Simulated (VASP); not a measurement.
# Si16C16O (a cell with a defect) (O interstitial hop between voids) in VASP: further runs

Si16C16O (a cell with a defect) (O interstitial hop between voids) is run at these levels: PBE; tasks: single point.

All numbers are computed with VASP 6.6.1; they aren't measurements. Logs are shortened: lines on timing, memory, paths and dates and some standing lists are left out, and cuts for length are marked.

## 1. The cell of the first run

The cell holds a defect, 33 atoms: a = 7.586 Å, b = 7.586 Å, c = 7.586 Å, α = 109.47°, β = 109.47°, γ = 109.47°.

## 2. Single point, PBE

The input, INCAR:

```
PREC     = Accurate       # precision mode
ENCUT    = 520            # plane-wave cutoff, eV
EDIFF    = 1E-6           # SCF threshold, eV
ISMEAR   = -1             # smearing method
SIGMA    = 0.01           # smearing width, eV
LREAL    = Auto         
LASPH    = T              # aspherical terms in the spheres
NELM     = 120            # most SCF steps
ALGO     = Normal         # electronic algorithm
ISIF     = 2              # what is computed and relaxed
LWAVE    = F              # write WAVECAR
LCHARG   = F              # write CHGCAR
GGA      = PE             # functional
NBANDS   = 89             # bands
NELECT   = 136.0        
GGA_COMPAT= F
```

The input, KPOINTS:

```
regular mesh
0
Gamma
  1 1 1
```

The input, POSCAR:

```
Si16C16O
1.0
   -4.3797050000      4.3797050000     -4.3797050000
    4.3797050000      4.3797050000      4.3797050000
    4.3797050000     -4.3797050000     -4.3797050000
Si C O
16 16 1
Direct
   -0.0002987022     -0.0038501889      0.7476515151
   -0.0003076075      0.2477107622      0.4961213217
   -0.0002955025      0.4998091427      0.2372291853
   -0.0003176012      0.7372492975     -0.0002217771
    0.2512383322      0.0034749492      0.5034296948
    0.2518340385      0.2482698010      0.2518999089
    0.2371659994      0.4998299143     -0.0002101476
    0.2518284865      0.7519437100      0.7482530347
    0.5033627832      0.0034873026      0.2513226262
    0.4960403108      0.2476907704     -0.0002127947
    0.4960227409      0.4998023030      0.7476525831
    0.5033486095      0.7513654497      0.5034457857
    0.7475938545     -0.0038489106     -0.0002119477
    0.7622639475      0.2623599646      0.7623415869
    0.7475943376      0.4998273427      0.4961319369
    0.7481490123      0.7519368988      0.2519092946
   -0.0002886501     -0.0006987522     -0.0002255609
   -0.0002898732      0.2342045072      0.7341787945
   -0.0002886416      0.4998427829      0.4993067081
   -0.0003190393      0.7654083293      0.2653827647
    0.2497108291     -0.0001813931      0.7497794207
    0.2496772196      0.2498014192      0.4997588377
    0.2653096088      0.4998055279      0.2653928037
    0.2653064483      0.7654407348     -0.0002089996
    0.5001899186      0.0003192709      0.5002736831
    0.4997197143      0.2498294880      0.2497853614
    0.4991886406      0.4998129953     -0.0002212123
    0.4997070692      0.7498198784      0.7497891157
    0.7497108734     -0.0001730859      0.2497896235
    0.7341018506      0.2342021081     -0.0002240909
    0.7340797495      0.4997979829      0.7341756211
    0.7496951041      0.7498246232      0.4997920268
   -0.0002734305      0.4998232231     -0.0002185685
```

Potentials or basis: VASP PAW PBE potentials, release 64 (Si, C, O).

On the command line:

```sh
$ cat potpaw_PBE.64/Si/POTCAR potpaw_PBE.64/C/POTCAR potpaw_PBE.64/O/POTCAR > POTCAR
$ mpirun -np 1 vasp_gam > vasp.out
```

OUTCAR:

```text
PREC = Accurate
   ENCUT = 520
   EDIFF = 1E-6
   ISMEAR = -1
   LREAL = Auto
   LASPH = T
   NELM = 120
   ISIF = 2
   GGA = PE
   NELECT = 136.0

 ion  position               nearest neighbor table
   1  1.000  0.996  0.748-  18 1.84  32 1.88  21 1.88  17 1.90  16 3.07   5 3.07  15 3.07   8 3.07
                            10 3.07  12 3.07   2 3.12  14 3.12   7 3.12  13 3.12   6 3.12
   2  1.000  0.248  0.496-  18 1.84  29 1.88  22 1.88  19 1.90  16 3.07   5 3.07   9 3.07  11 3.07
                            13 3.07   6 3.07   1 3.12  14 3.12   7 3.12  15 3.12   8 3.12
   3  1.000  0.500  0.237-  33 1.80  23 1.95  30 1.95  20 1.95  19 1.99  14 2.94   4 2.94   7 2.94
                            12 3.12  13 3.12  10 3.12   5 3.12   6 3.12  16 3.12
   4  1.000  0.737  1.000-  33 1.80  31 1.95  20 1.95  24 1.95  17 1.99  14 2.94   3 2.94   7 2.94
                            15 3.12   5 3.12  11 3.12  16 3.12   8 3.12   9 3.12
   5  0.251  0.003  0.503-  20 1.84  22 1.88  21 1.88  25 1.90   1 3.07   2 3.07   6 3.07  11 3.07
                             8 3.07  10 3.07  16 3.12   4 3.12   3 3.12  12 3.12   9 3.12
   6  0.252  0.248  0.252-  23 1.84  22 1.88  26 1.88  17 1.90  11 3.07  15 3.07   9 3.07  10 3.07
                             5 3.07   2 3.07  12 3.12   3 3.12   7 3.12  13 3.12   1 3.12
   7  0.237  0.500  1.000-  33 1.80  24 1.95  23 1.95  18 1.95  27 1.99   3 2.94  14 2.94   4 2.94
                             8 3.12  12 3.12   9 3.12   2 3.12   6 3.12   1 3.12
   8  0.252  0.752  0.748-  24 1.84  21 1.88  28 1.88  19 1.90  10 3.07  13 3.07  12 3.07   1 3.07
                            11 3.07   5 3.07   9 3.12   7 3.12   4 3.12   2 3.12  15 3.12
   9  0.503  0.003  0.251-  24 1.84  26 1.88  29 1.88  25 1.90  10 3.07  13 3.07   6 3.07   2 3.07
[... 18 lines left out ...]
  20  1.000  0.765  0.265-  16 1.84   5 1.84   4 1.95   3 1.95
  21  0.250  1.000  0.750-  10 1.88   8 1.88   1 1.88   5 1.88
  22  0.250  0.250  0.500-   6 1.88   5 1.88   2 1.88  11 1.88
[... 9 lines left out ...]
  32  0.750  0.750  0.500-   1 1.88  16 1.88  15 1.88  12 1.88
  33  1.000  0.500  1.000-   7 1.80   4 1.80  14 1.80   3 1.80

  LATTYP: Found a body centered cubic cell.
 ALAT       =     8.7594100000

  Lattice vectors:

 A1 = (  -4.3797050000,   4.3797050000,  -4.3797050000)
 A2 = (   4.3797050000,   4.3797050000,   4.3797050000)
 A3 = (   4.3797050000,  -4.3797050000,  -4.3797050000)

Analysis of symmetry for initial positions (statically):
=====================================================================
 Subroutine PRICEL returns:
 Original cell was already a primitive cell.

 Routine SETGRP: Setting up the symmetry group for a
 body centered cubic supercell.

 Subroutine GETGRP returns: Found  1 space group operations
 (whereof  1 operations were pure point group operations)
 out of a pool of 48 trial point group operations.

The static configuration has the point symmetry C_1 .

Analysis of symmetry for dynamics (positions and initial velocities):
=====================================================================
 Subroutine PRICEL returns:
 Original cell was already a primitive cell.

 Routine SETGRP: Setting up the symmetry group for a
 body centered cubic supercell.

 Subroutine GETGRP returns: Found  1 space group operations
 (whereof  1 operations were pure point group operations)
 out of a pool of 48 trial point group operations.

The dynamic configuration has the point symmetry C_1 .

 Subroutine INISYM returns: Found  1 space group operations
 (whereof  1 operations are pure point group operations),
 and found     1 'primitive' translations

----------------------------------------------------------------------------------------

                                     Primitive cell

  volume of cell :     336.0428

  direct lattice vectors                    reciprocal lattice vectors
    -4.379705000  4.379705000 -4.379705000     0.000000000  0.114162940 -0.114162940
     4.379705000  4.379705000  4.379705000     0.114162940  0.114162940  0.000000000
     4.379705000 -4.379705000 -4.379705000     0.114162940  0.000000000 -0.114162940

  length of vectors
     7.585871582  7.585871582  7.585871582     0.161450778  0.161450778  0.161450778

  position of ions in fractional coordinates (direct lattice)
     0.999701298  0.996149811  0.747651515
     0.999692393  0.247710762  0.496121322
     0.999704497  0.499809143  0.237229185
     0.999682399  0.737249297  0.999778223
     0.251238332  0.003474949  0.503429695
     0.251834039  0.248269801  0.251899909
[... 25 lines left out ...]
     0.749695104  0.749824623  0.499792027
     0.999726569  0.499823223  0.999781431

  ion indices of the primitive-cell ions
   primitive index   ion index
                 1           1
                 2           2
                 3           3
                 4           4
                 5           5
                 6           6
[... 25 lines left out ...]
                32          32
                33          33

----------------------------------------------------------------------------------------

 KPOINTS: regular mesh

Automatic generation of k-mesh.
 Grid dimensions read from file:
 generate k-points for:    1    1    1

 Generating k-lattice:

  Cartesian coordinates                     Fractional coordinates (reciprocal lattice)
     0.000000000  0.114162940 -0.114162940     1.000000000  0.000000000  0.000000000
     0.114162940  0.114162940  0.000000000     0.000000000  1.000000000  0.000000000
     0.114162940  0.000000000 -0.114162940     0.000000000  0.000000000  1.000000000

  Length of vectors
     0.161450778  0.161450778  0.161450778

  Shift w.r.t. Gamma in fractional coordinates (k-lattice)
     0.000000000  0.000000000  0.000000000

 Subroutine IBZKPT returns following result:
 ===========================================

 Found      1 irreducible k-points:

 Following reciprocal coordinates:
            Coordinates               Weight
  0.000000  0.000000  0.000000      1.000000
   k-points           NKPTS =      1   k-points in BZ     NKDIM =      1   number of bands    NBANDS=     89
   number of dos      NEDOS =    301   number of ions     NIONS =     33
   total plane-waves  NPLWV = 175616
   dimension x,y,z NGX =    56 NGY =   56 NGZ =   56
   dimension x,y,z NGXF=   112 NGYF=  112 NGZF=  112
   ions per type =              16  16   1
   NGX,Y,Z   is equivalent  to a cutoff of  12.27, 12.27, 12.27 a.u.
   NGXF,Y,Z  is equivalent  to a cutoff of  24.55, 24.55, 24.55 a.u.
 SYSTEM =  unknown system
   PREC   = accura    normal or accurate (medium, high low for compatibility)
   ISTART =      0    job   : 0-new  1-cont  2-samecut
   ICHARG =      2    charge: 1-file 2-atom 10-const
   ISPIN  =      1    spin polarized calculation?
   LNONCOLLINEAR =      F non collinear calculations
   LSORBIT =      F    spin-orbit coupling
   LASPH  =      T    aspherical Exc in radial PAW
   ENCUT  =  520.0 eV  38.22 Ry    6.18 a.u.  14.10 14.10 14.10*2*pi/ulx,y,z
   NELM   =    120;   NELMIN=  2; NELMDL= -5     # of ELM steps
   EDIFF  = 0.1E-05   stopping-criterion for ELM
   LREAL  =      T    real-space projection
   EDIFFG = 0.1E-04   stopping-criterion for IOM
   NSW    =      0    number of steps for IOM
   IBRION =     -1    ionic relax: 0-MD 1-quasi-New 2-CG
   NFREE  =      0    steps in history (QN), initial steepest desc. (CG)
   ISIF   =      2    stress and relaxation
   ISYM   =      2    0-nonsym 1-usesym 2-fastsym
   POTIM  = 0.5000    time-step for ionic-motion
   TEBEG  =    0.0;   TEEND  =   0.0 temperature during run
   PSTRESS=    0.0 pullay stress
   NELECT =     136.0000    total number of electrons
   NUPDOWN=      -1.0000    fix difference up-down
   EMIN   =  10.00;   EMAX   =-10.00  energy-range for DOS
   EFERMI =   0.00;   METHOD = LEGACY
   ISMEAR =    -1;   SIGMA  =   0.01  broadening in eV -4-tet -1-fermi 0-gaus
   EFERMI_NEDOS =   21; number of points for ismear=-14 and -15
   IALGO  =     38    algorithm
   IMIX   =      4    mixing-type and parameters
     AMIX     =   0.40;   BMIX     =  1.00
     AMIX_MAG =   1.60;   BMIX_MAG =  1.00
  volume/ion in A,a.u.               =      10.18        68.72
  Fermi-wavevector in a.u.,A,eV,Ry     =   1.210941  2.288346 19.951282  1.466378
  Thomas-Fermi vector in A             =   2.346472
   LORBIT       =      0    0 simple, 1 ext, 2 COOP (PROOUT), +10 PAW based schemes
   GGA     = PE    functional components
   LHFCALC =     F    Hartree Fock is set to
   AEXX    =    0.0000 exact exchange contribution
   IVDW    =     0    specifies the selected vdW correction
   LEPSILON=     F    determine dielectric tensor
   LRPA    =     F    only Hartree local field effects (RPA)
 non-spin polarized calculation
  energy-cutoff  :      520.00
  volume of cell :      336.04
 maximum number of plane-waves:      4475
   NGX = 29   NGY = 29   NGZ = 29

 number of electron     135.9999989 magnetization

 Free energy of the ion-electron system (eV)
  ---------------------------------------------------
  ext. energy  EPLUGINS =         0.00000000
  ---------------------------------------------------
  free energy    TOTEN  =      -221.92186794 eV

  energy without entropy =     -221.92186794  energy(sigma->0) =     -221.92186794

 E-fermi :   8.6698     XC(G=0): -11.4370

 val. band max:        8.3675110008   @ k =   0.0000   0.0000   0.0000
 cond. band min:       9.4984651652   @ k =   0.0000   0.0000   0.0000
 fundamental gap:      1.1309541644
 Fermi energy:         8.6697817071

 k-point     1 :       0.0000    0.0000    0.0000
  band No.  band energies     occupation
      1     -12.6329      2.00000
      2      -6.9870      2.00000
      3      -4.3820      2.00000
      4      -4.3818      2.00000
      5      -4.3814      2.00000
      6      -4.3813      2.00000
[... 72 lines left out ...]
     79      13.5925      0.00000
     80      13.6420      0.00000
 [bands above 80 left out]

------------------------ aborting loop because EDIFF is reached ----------------------------------------

  FORCE on cell =-STRESS in cart. coord.  units (eV):
  Direction    XX          YY          ZZ          XY          YZ          ZX
  --------------------------------------------------------------------------------------
  -------------------------------------------------------------------------------------
  Total       38.9258793     38.9283242     38.9273097      0.0010927     -0.0052798     -0.0003483
  in kB      185.5899458    185.6016030    185.5967657      0.0052098     -0.0251727     -0.0016604
  external PRESSURE =     185.5961048 kB  Pullay stress =       0.0000000 kB

 VOLUME and BASIS-vectors are now :
 -----------------------------------------------------------------------------
  energy-cutoff  :      520.00
  volume of cell :      336.04
      direct lattice vectors                 reciprocal lattice vectors
    -4.379705000  4.379705000 -4.379705000     0.000000000  0.114162940 -0.114162940
     4.379705000  4.379705000  4.379705000     0.114162940  0.114162940  0.000000000
     4.379705000 -4.379705000 -4.379705000     0.114162940  0.000000000 -0.114162940

 POSITION                                       TOTAL-FORCE (eV/Angst)
 -----------------------------------------------------------------------------------
      3.25894      5.46675     -3.29005        -0.001424      0.006059      0.003003
     -1.12059      3.29039     -5.46632        -0.002887     -0.005314     -0.008524
     -1.15040      5.52843     -3.22839         0.006385     -0.004501     -0.005935
      3.22935      3.22851     -5.52811         0.005813      0.007735      0.004123
      1.11974     -1.08930     -3.29000         0.002962     -0.006293      0.004573
      1.08764      1.08706     -1.11886         0.006155      0.005478     -0.001731
[... 25 lines left out ...]
      2.18951      4.37851     -2.18837        -0.001226     -0.002630      0.003312
      2.18932      2.18884     -6.56818         0.001778     -0.000003     -0.002017
 -----------------------------------------------------------------------------------
    total drift:                               -0.007012     -0.008338      0.012487

  FREE ENERGIE OF THE ION-ELECTRON SYSTEM (eV)
  ---------------------------------------------------
  free  energy   TOTEN  =      -221.9218679367 eV

  energy  without entropy=     -221.9218679367  energy(sigma->0) =     -221.92186794
```

It took 73 s on 1 thread of Intel Xeon Platinum 8259CL at 2.50GHz (Skylake/Cascade Lake), shared host; peak memory 0.4 GiB.

What came out:

```yaml
Free_energy: -221.9219 eV
Largest_force: 0.011 eV/Å
```

Forces in eV/Å, atoms in the order of the input:
```
Si  -0.001  0.006  0.003
Si  -0.003 -0.005 -0.009
Si   0.006 -0.005 -0.006
Si   0.006  0.008  0.004
Si   0.003 -0.006  0.005
Si   0.006  0.005 -0.002
Si  -0.006  0.005 -0.006
Si   0.006  0.003 -0.006
Si  -0.005  0.002  0.004
Si  -0.006  0.000 -0.005
Si  -0.005  0.006  0.002
Si  -0.006 -0.005 -0.004
Si   0.005 -0.001  0.005
Si  -0.006 -0.005  0.007
Si   0.007 -0.006  0.002
Si   0.002  0.007 -0.006
C    0.005  0.003  0.007
C   -0.009  0.002  0.000
C    0.003 -0.006 -0.003
C    0.008  0.001 -0.002
C   -0.001 -0.002  0.003
C    0.000 -0.001  0.002
C    0.002  0.001 -0.009
C    0.000  0.010 -0.001
C   -0.005 -0.005  0.005
C    0.000 -0.002  0.002
C   -0.005  0.004 -0.004
C   -0.001 -0.003  0.002
C    0.000 -0.003  0.004
C    0.001 -0.007 -0.001
C   -0.002  0.001  0.006
C   -0.001 -0.003  0.003
O    0.002  0.000 -0.002
```

Levels at points of the mesh, in eV from the Fermi level:
```tsv
k point	band 64	band 65	band 66	band 67	band 68	band 69	band 70	band 71	band 72	band 73
(0.00, 0.00, 0.00)	-0.63	-0.63	-0.30	-0.30	-0.30	0.83	0.83	2.19	3.45	3.45
```

Caveat: the k points lie up to 1.01 Å⁻¹ apart; the cell carries a net charge on a neutralising background, which shifts energy and pressure; the cell is charged against a uniform background, so pressure and absolute levels hang on convention.

[end of part 1 of 2]
